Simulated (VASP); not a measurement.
# TiCo: vacancies and antisites compared, part 3 of 3

Wanted: a map of the native defects of TiCo, all in one supercell and at one level. The start is a computed cell from the Materials Project.

VASP 6.6.1, plane waves and PAW; the level of theory is named at each step.

Still holding for the runs below: The magnetic state follows from one typed start and may not be the lowest.

So far, formation energy of the neutral defect (eV): step 7 (this defect's formation energies, 53 atoms, defect vacancy, element Co) 2.25; step 9 (energies of this defect, 53 atoms, defect vacancy, element Ti) 2.05; step 11 (this defect's formation energies, 54 atoms, defect substitution, element Ti) 0.724.

## Step 12: The defect cell, 54 atoms, defect Ti on the Co site

This step: PBE, spin-polarised from a ferromagnetic start; plane waves and PAW (Ti, Co) (VASP 6.6.1).

System of this step: Ti14Co13. The cell holds 54 atoms: 28 Ti and 26 Co. Cell: a = 8.892 Å, b = 8.892 Å, c = 8.892 Å, α = 90.0°, β = 90.0°, γ = 90.0°. It derives from TiCo. Nearest the centre at fractional (0.167, 0.167, 0.167): Ti1 at 0.00 Å, Ti15 at 2.57 Å, Ti12 at 2.57 Å, Ti6 at 2.57 Å, Ti14 at 2.57 Å, Ti11 at 2.57 Å, Ti5 at 2.57 Å, Ti3 at 2.57 Å.

Input file INCAR:

```
SYSTEM = Ti14Co13
PREC = Normal
ENCUT = 300
EDIFF = 1E-05
NELM = 120
ISMEAR = 1
SIGMA = 0.2
LREAL = Auto
ALGO = Fast
GGA = PE
NBANDS = 263
ISPIN = 2
MAGMOM = 1 1 1 1 1 1 1 1 1 1 1 1 1 1 1 1 1 1 1 1 1 1 1 1 1 1 1 1 2 2 2 2 2 2 2 2 2 2 2 2 2 2 2 2 2 2 2 2 2 2 2 2 2 2
LASPH = .TRUE.
LMAXMIX = 4
LORBIT = 11
LWAVE = .FALSE.
LCHARG = .TRUE.
KPAR = 4
NCORE = 2
IBRION = 2
NSW = 50
ISIF = 2
EDIFFG = -0.03
POTIM = 0.4
MAXMIX = 40
ISYM = 2
```

Input file POSCAR:

```
Ti14Co13
1.0
    8.8924587498      0.0000000000      0.0000000000
    0.0000000000      8.8924587498      0.0000000000
    0.0000000000      0.0000000000      8.8924587498
Ti Co
28 26
Direct
    0.1666666700      0.1666666700      0.1666666700
    0.0000000000      0.0000000000      0.0000000000
    0.0000000000      0.0000000000      0.3333333300
    0.0000000000      0.0000000000      0.6666666700
    0.0000000000      0.3333333300      0.0000000000
    0.0000000000      0.3333333300      0.3333333300
    0.0000000000      0.3333333300      0.6666666700
    0.0000000000      0.6666666700      0.0000000000
    0.0000000000      0.6666666700      0.3333333300
    0.0000000000      0.6666666700      0.6666666700
    0.3333333300      0.0000000000      0.0000000000
    0.3333333300      0.0000000000      0.3333333300
    0.3333333300      0.0000000000      0.6666666700
    0.3333333300      0.3333333300      0.0000000000
    0.3333333300      0.3333333300      0.3333333300
    0.3333333300      0.3333333300      0.6666666700
    0.3333333300      0.6666666700      0.0000000000
    0.3333333300      0.6666666700      0.3333333300
    0.3333333300      0.6666666700      0.6666666700
    0.6666666700      0.0000000000      0.0000000000
    0.6666666700      0.0000000000      0.3333333300
    0.6666666700      0.0000000000      0.6666666700
    0.6666666700      0.3333333300      0.0000000000
    0.6666666700      0.3333333300      0.3333333300
    0.6666666700      0.3333333300      0.6666666700
    0.6666666700      0.6666666700      0.0000000000
    0.6666666700      0.6666666700      0.3333333300
    0.6666666700      0.6666666700      0.6666666700
    0.1666666700      0.1666666700      0.5000000000
    0.1666666700      0.1666666700      0.8333333300
    0.1666666700      0.5000000000      0.1666666700
    0.1666666700      0.5000000000      0.5000000000
    0.1666666700      0.5000000000      0.8333333300
    0.1666666700      0.8333333300      0.1666666700
    0.1666666700      0.8333333300      0.5000000000
    0.1666666700      0.8333333300      0.8333333300
    0.5000000000      0.1666666700      0.1666666700
    0.5000000000      0.1666666700      0.5000000000
    0.5000000000      0.1666666700      0.8333333300
    0.5000000000      0.5000000000      0.1666666700
    0.5000000000      0.5000000000      0.5000000000
    0.5000000000      0.5000000000      0.8333333300
    0.5000000000      0.8333333300      0.1666666700
    0.5000000000      0.8333333300      0.5000000000
    0.5000000000      0.8333333300      0.8333333300
    0.8333333300      0.1666666700      0.1666666700
    0.8333333300      0.1666666700      0.5000000000
    0.8333333300      0.1666666700      0.8333333300
    0.8333333300      0.5000000000      0.1666666700
    0.8333333300      0.5000000000      0.5000000000
    0.8333333300      0.5000000000      0.8333333300
    0.8333333300      0.8333333300      0.1666666700
    0.8333333300      0.8333333300      0.5000000000
    0.8333333300      0.8333333300      0.8333333300
```

Input file KPOINTS:

```
Automatic mesh
0
Monkhorst-Pack
3 3 3
0 0 0
```

PAW data sets: Ti and Co (PBE family, release 64).

Started as:

```sh
mpirun -np 8 vasp_std
```

Run time: 5 min. Hardware: 8 MPI ranks of Intel Xeon 6975P-C (Granite Rapids), shared host; peak memory 3.3 GiB; 35 min of CPU time.

Relaxation path:

```tsv
step	energy less that of the first step (eV)	largest force (eV/Å)
1	0.0000	0.5052
2	-0.0971	0.2723
3	-0.1585	0.1128
4	-0.1587	0.1123
5	-0.1697	0.0704
6	-0.1748	0.0330
7	-0.1699	0.0872
8	-0.1754	0.0288
```

The atoms that moved most (Å):

```tsv
atom	dx	dy	dz	length
Co29	0.000	0.000	0.049	0.049
Co30	0.000	0.000	-0.049	0.049
Co31	0.000	0.049	0.000	0.049
Co34	0.000	-0.049	0.000	0.049
Co37	0.049	0.000	0.000	0.049
Co46	-0.049	0.000	0.000	0.049
Ti14	0.027	0.027	-0.027	0.047
Ti2	-0.027	-0.027	-0.027	0.047
```

Spin moment in the PAW sphere by element, in μB:

```tsv
element	atoms	mean	spread (r.m.s.)	least	largest
Ti	28	-0.007	0.012	-0.068	0.001
Co	26	0.043	0.239	-0.150	0.458
```

The atoms nearest the centre:

```tsv
atom	distance (Å)	spin moment in the PAW sphere (μB)
Ti1	0.00	-0.068
Ti15	2.61	-0.010
Ti12	2.61	-0.010
Ti6	2.61	-0.010
Ti14	2.61	-0.010
Ti11	2.61	-0.010
Ti5	2.61	-0.010
Ti3	2.61	-0.010
Ti2	2.61	-0.010
Co31	3.01	0.458
Co37	3.01	0.458
Co29	3.01	0.458
Co34	3.01	0.458
Co46	3.01	0.458
```

The run ended after 8 ionic steps, 0.175 eV below its first step, once the forces on the free atoms met EDIFFG = -0.03.

The 8 first neighbours (Ti) lie 2.57 Å from the site in the perfect crystal and 2.61 Å on average from the atom on it after the relaxation (+1.8 %).

## Step 13: This defect's formation energies, 54 atoms, defect substitution, element Co

This step: point defect, PBE; plane waves and PAW (VASP 6.6.1).

Derived from the runs above.

The formation energy is the energy of the relaxed defect cell less that of the perfect cell, with each removed atom booked to its reference and each added atom taken from it.

References, in eV an atom: Co -7.043 (crystal P6_3/mmc) and Ti -7.761 (crystal P6_3/mmc). They were run at the supercell's cutoff and functional, without U, and count both elements from their own phases.

The formation energy is 2.029 eV, and the largest move of an atom 0.05 Å.

## Step 14: Relaxing the defect, 55 atoms, defect interstitial Co

This step: PBE, spin-polarised from a ferromagnetic start; plane waves and PAW (Co, Ti) (VASP 6.6.1).

System of this step: Ti27Co28. The cell holds 55 atoms: 28 Co and 27 Ti. Cell: a = 8.892 Å, b = 8.892 Å, c = 8.892 Å, α = 90.0°, β = 90.0°, γ = 90.0°. It derives from TiCo. Nearest the centre at fractional (0.000, 0.083, 0.167): Co28 at 0.00 Å, Ti30 at 1.66 Å, Ti29 at 1.66 Å, Co1 at 1.66 Å, Co19 at 1.66 Å, Co7 at 2.67 Å, Co25 at 2.67 Å, Ti33 at 2.67 Å.

Input file INCAR:

```
SYSTEM = Ti27Co28
PREC = Normal
ENCUT = 300
EDIFF = 1E-05
NELM = 120
ISMEAR = 1
SIGMA = 0.2
LREAL = Auto
ALGO = Fast
GGA = PE
NBANDS = 272
ISPIN = 2
MAGMOM = 2 2 2 2 2 2 2 2 2 2 2 2 2 2 2 2 2 2 2 2 2 2 2 2 2 2 2 2 1 1 1 1 1 1 1 1 1 1 1 1 1 1 1 1 1 1 1 1 1 1 1 1 1 1 1
LASPH = .TRUE.
LMAXMIX = 4
LORBIT = 11
LWAVE = .FALSE.
LCHARG = .TRUE.
KPAR = 4
NCORE = 2
IBRION = 2
NSW = 50
ISIF = 2
EDIFFG = -0.03
POTIM = 0.4
MAXMIX = 40
ISYM = 2
```

Input file POSCAR:

```
Ti27Co28
1.0
    8.8924587498      0.0000000000      0.0000000000
    0.0000000000      8.8924587498      0.0000000000
    0.0000000000      0.0000000000      8.8924587498
Co Ti
28 27
Direct
    0.1666666700      0.1666666700      0.1666666700
    0.1666666700      0.1666666700      0.5000000000
    0.1666666700      0.1666666700      0.8333333300
    0.1666666700      0.5000000000      0.1666666700
    0.1666666700      0.5000000000      0.5000000000
    0.1666666700      0.5000000000      0.8333333300
    0.1666666700      0.8333333300      0.1666666700
    0.1666666700      0.8333333300      0.5000000000
    0.1666666700      0.8333333300      0.8333333300
    0.5000000000      0.1666666700      0.1666666700
    0.5000000000      0.1666666700      0.5000000000
    0.5000000000      0.1666666700      0.8333333300
    0.5000000000      0.5000000000      0.1666666700
    0.5000000000      0.5000000000      0.5000000000
    0.5000000000      0.5000000000      0.8333333300
    0.5000000000      0.8333333300      0.1666666700
    0.5000000000      0.8333333300      0.5000000000
    0.5000000000      0.8333333300      0.8333333300
    0.8333333300      0.1666666700      0.1666666700
    0.8333333300      0.1666666700      0.5000000000
    0.8333333300      0.1666666700      0.8333333300
    0.8333333300      0.5000000000      0.1666666700
    0.8333333300      0.5000000000      0.5000000000
    0.8333333300      0.5000000000      0.8333333300
    0.8333333300      0.8333333300      0.1666666700
    0.8333333300      0.8333333300      0.5000000000
    0.8333333300      0.8333333300      0.8333333300
    0.0000000000      0.0833333300      0.1666666700
    0.0000000000      0.0000000000      0.0000000000
    0.0000000000      0.0000000000      0.3333333300
    0.0000000000      0.0000000000      0.6666666700
    0.0000000000      0.3333333300      0.0000000000
    0.0000000000      0.3333333300      0.3333333300
    0.0000000000      0.3333333300      0.6666666700
    0.0000000000      0.6666666700      0.0000000000
    0.0000000000      0.6666666700      0.3333333300
    0.0000000000      0.6666666700      0.6666666700
    0.3333333300      0.0000000000      0.0000000000
    0.3333333300      0.0000000000      0.3333333300
    0.3333333300      0.0000000000      0.6666666700
    0.3333333300      0.3333333300      0.0000000000
    0.3333333300      0.3333333300      0.3333333300
    0.3333333300      0.3333333300      0.6666666700
    0.3333333300      0.6666666700      0.0000000000
    0.3333333300      0.6666666700      0.3333333300
    0.3333333300      0.6666666700      0.6666666700
    0.6666666700      0.0000000000      0.0000000000
    0.6666666700      0.0000000000      0.3333333300
    0.6666666700      0.0000000000      0.6666666700
    0.6666666700      0.3333333300      0.0000000000
    0.6666666700      0.3333333300      0.3333333300
    0.6666666700      0.3333333300      0.6666666700
    0.6666666700      0.6666666700      0.0000000000
    0.6666666700      0.6666666700      0.3333333300
    0.6666666700      0.6666666700      0.6666666700
```

KPOINTS is that of step 12.

Potentials, in the order of the species: Co and Ti (PBE family, release 64).

Started as:

```sh
mpirun -np 8 vasp_std
```

Wall time 50 min (8 MPI ranks); peak memory 4.5 GiB.

Relaxation path (22 of 26):

```tsv
step	energy less that of the first step (eV)	largest force (eV/Å)
1	0.0000	18.8504
2	-0.5245	4.7920
3	-11.0371	2.8802
5	-11.6120	1.2727
6	-11.6104	1.3099
7	-12.0270	0.8285
8	-12.2631	1.0729
9	-12.4494	0.4692
11	-12.4930	0.7777
12	-12.5705	0.5439
13	-12.6218	0.4838
14	-12.6696	0.2238
15	-12.6863	0.2488
16	-12.7120	0.1324
18	-12.7424	0.1337
19	-12.7542	0.2410
20	-12.7704	0.1664
21	-12.7856	0.2381
22	-12.7873	0.2055
24	-12.8030	0.1499
25	-12.8083	0.0381
26	-12.8083	0.0429
```

The atoms that moved most (Å):

```tsv
atom	dx	dy	dz	length
Ti29	0.000	-0.319	-0.510	0.602
Ti30	0.000	-0.319	0.510	0.602
Co19	-0.364	0.263	0.000	0.449
Co1	0.364	0.263	0.000	0.449
Co28	0.000	-0.319	0.000	0.319
Co9	0.266	-0.108	-0.077	0.297
Co8	0.266	-0.108	0.077	0.297
Co27	-0.266	-0.108	-0.077	0.297
```

The run met its time limit with a largest force of 0.04 eV/Å at its last finished step, short of the threshold. The session uses it under a looser, picked bar, without proof that a minimum is near.

## Step 15: This defect's formation energies, 55 atoms, defect interstitial

This step: point defect, PBE; plane waves and PAW (VASP 6.6.1).

No new run; the numbers come from the runs before.

Formation energy:

```tsv
formation energy (eV)	largest move (Å)
2.883	0.6019
```

The formation energy is the energy of the relaxed defect cell less that of the perfect cell, with each removed atom booked to its reference and each added atom taken from it.

References, in eV an atom: Co -7.043 (crystal P6_3/mmc) and Ti -7.761 (crystal P6_3/mmc). They were run at the supercell's cutoff and functional, without U, and count both elements from their own phases.

The formation energy is 2.883 eV, and the largest move of an atom 0.60 Å.

## Step 16: All defects in both limits

This step: native point defects, PBE; plane waves and PAW (VASP 6.6.1).

Derived from the runs above.

Neutral cells; the limits come from the host's formation enthalpy alone. Formation energies:

```tsv
defect	charge	formation energy, Co-rich (eV)	formation energy, Ti-rich (eV)	moment (μB)
Co vacancy	0	2.247	1.468	-0.006902
Ti vacancy	0	1.275	2.054	19.17
Co on the Ti site	0	-0.054	1.503	18.1
Ti on the Co site	0	2.808	1.251	0.9239
interstitial Co	0	2.883	3.661	-0.492
```

These relaxations stopped short of the force threshold, so the energies given for them would still fall a little: interstitial Co at charge 0.

## Step 17: Results

| Item | Value |
| --- | --- |
| host formation enthalpy | -0.389 eV/atom |

**Reading.** In the Co-rich limit the cheapest defect is the Co on the Ti site, at -0.05 eV. A negative value means that the stoichiometric crystal is not stable at this limit, which then lies outside its range. In the Ti-rich limit the cheapest defect is the Ti on the Co site, at 1.25 eV. The perfect cell holds 21.6 μB, which these cells lost: Co vacancy (0); Ti on the Co site (0); interstitial Co (0). Their energies hold the loss of the host's magnetism beside the defect. The supercell of 54 atoms is small. Potential shifts are not applied, only the charges listed were run, and a negative energy means that the Fermi level can't reach that place or the limit lies outside the host's range, or that the host's structure gives way. Each defect was run on one site, no other kinds were tried, and all belong to one structure, the phase of space group Pm-3m. The limits are set by the pure elements; where other compounds of the two lie between, the true range is narrower and the order of defects can differ. A relaxation stopped short of its threshold, at a residual force of 0.04 eV/Å, so the energy of that state, where it is used, is an upper bound.

[Lines on the potential files, build, host, timing and source positions are cut from VASP's logs without a mark.]

[Logs are printed without paths, hosts, clocks, repeated set-up lines and the standing remarks that a program may print on its own settings, such as how far it seeks lower states.]

[Hosts, paths, dates, database ids (printed as entryN), source tags and the programs' standing remarks are cut or masked in the printed files.]

[In band tables of VASP the shares of atoms and orbitals are scaled to a sum of 1 inside the atoms' spheres.]

[Runs that stopped without an error message from VASP are left out.]
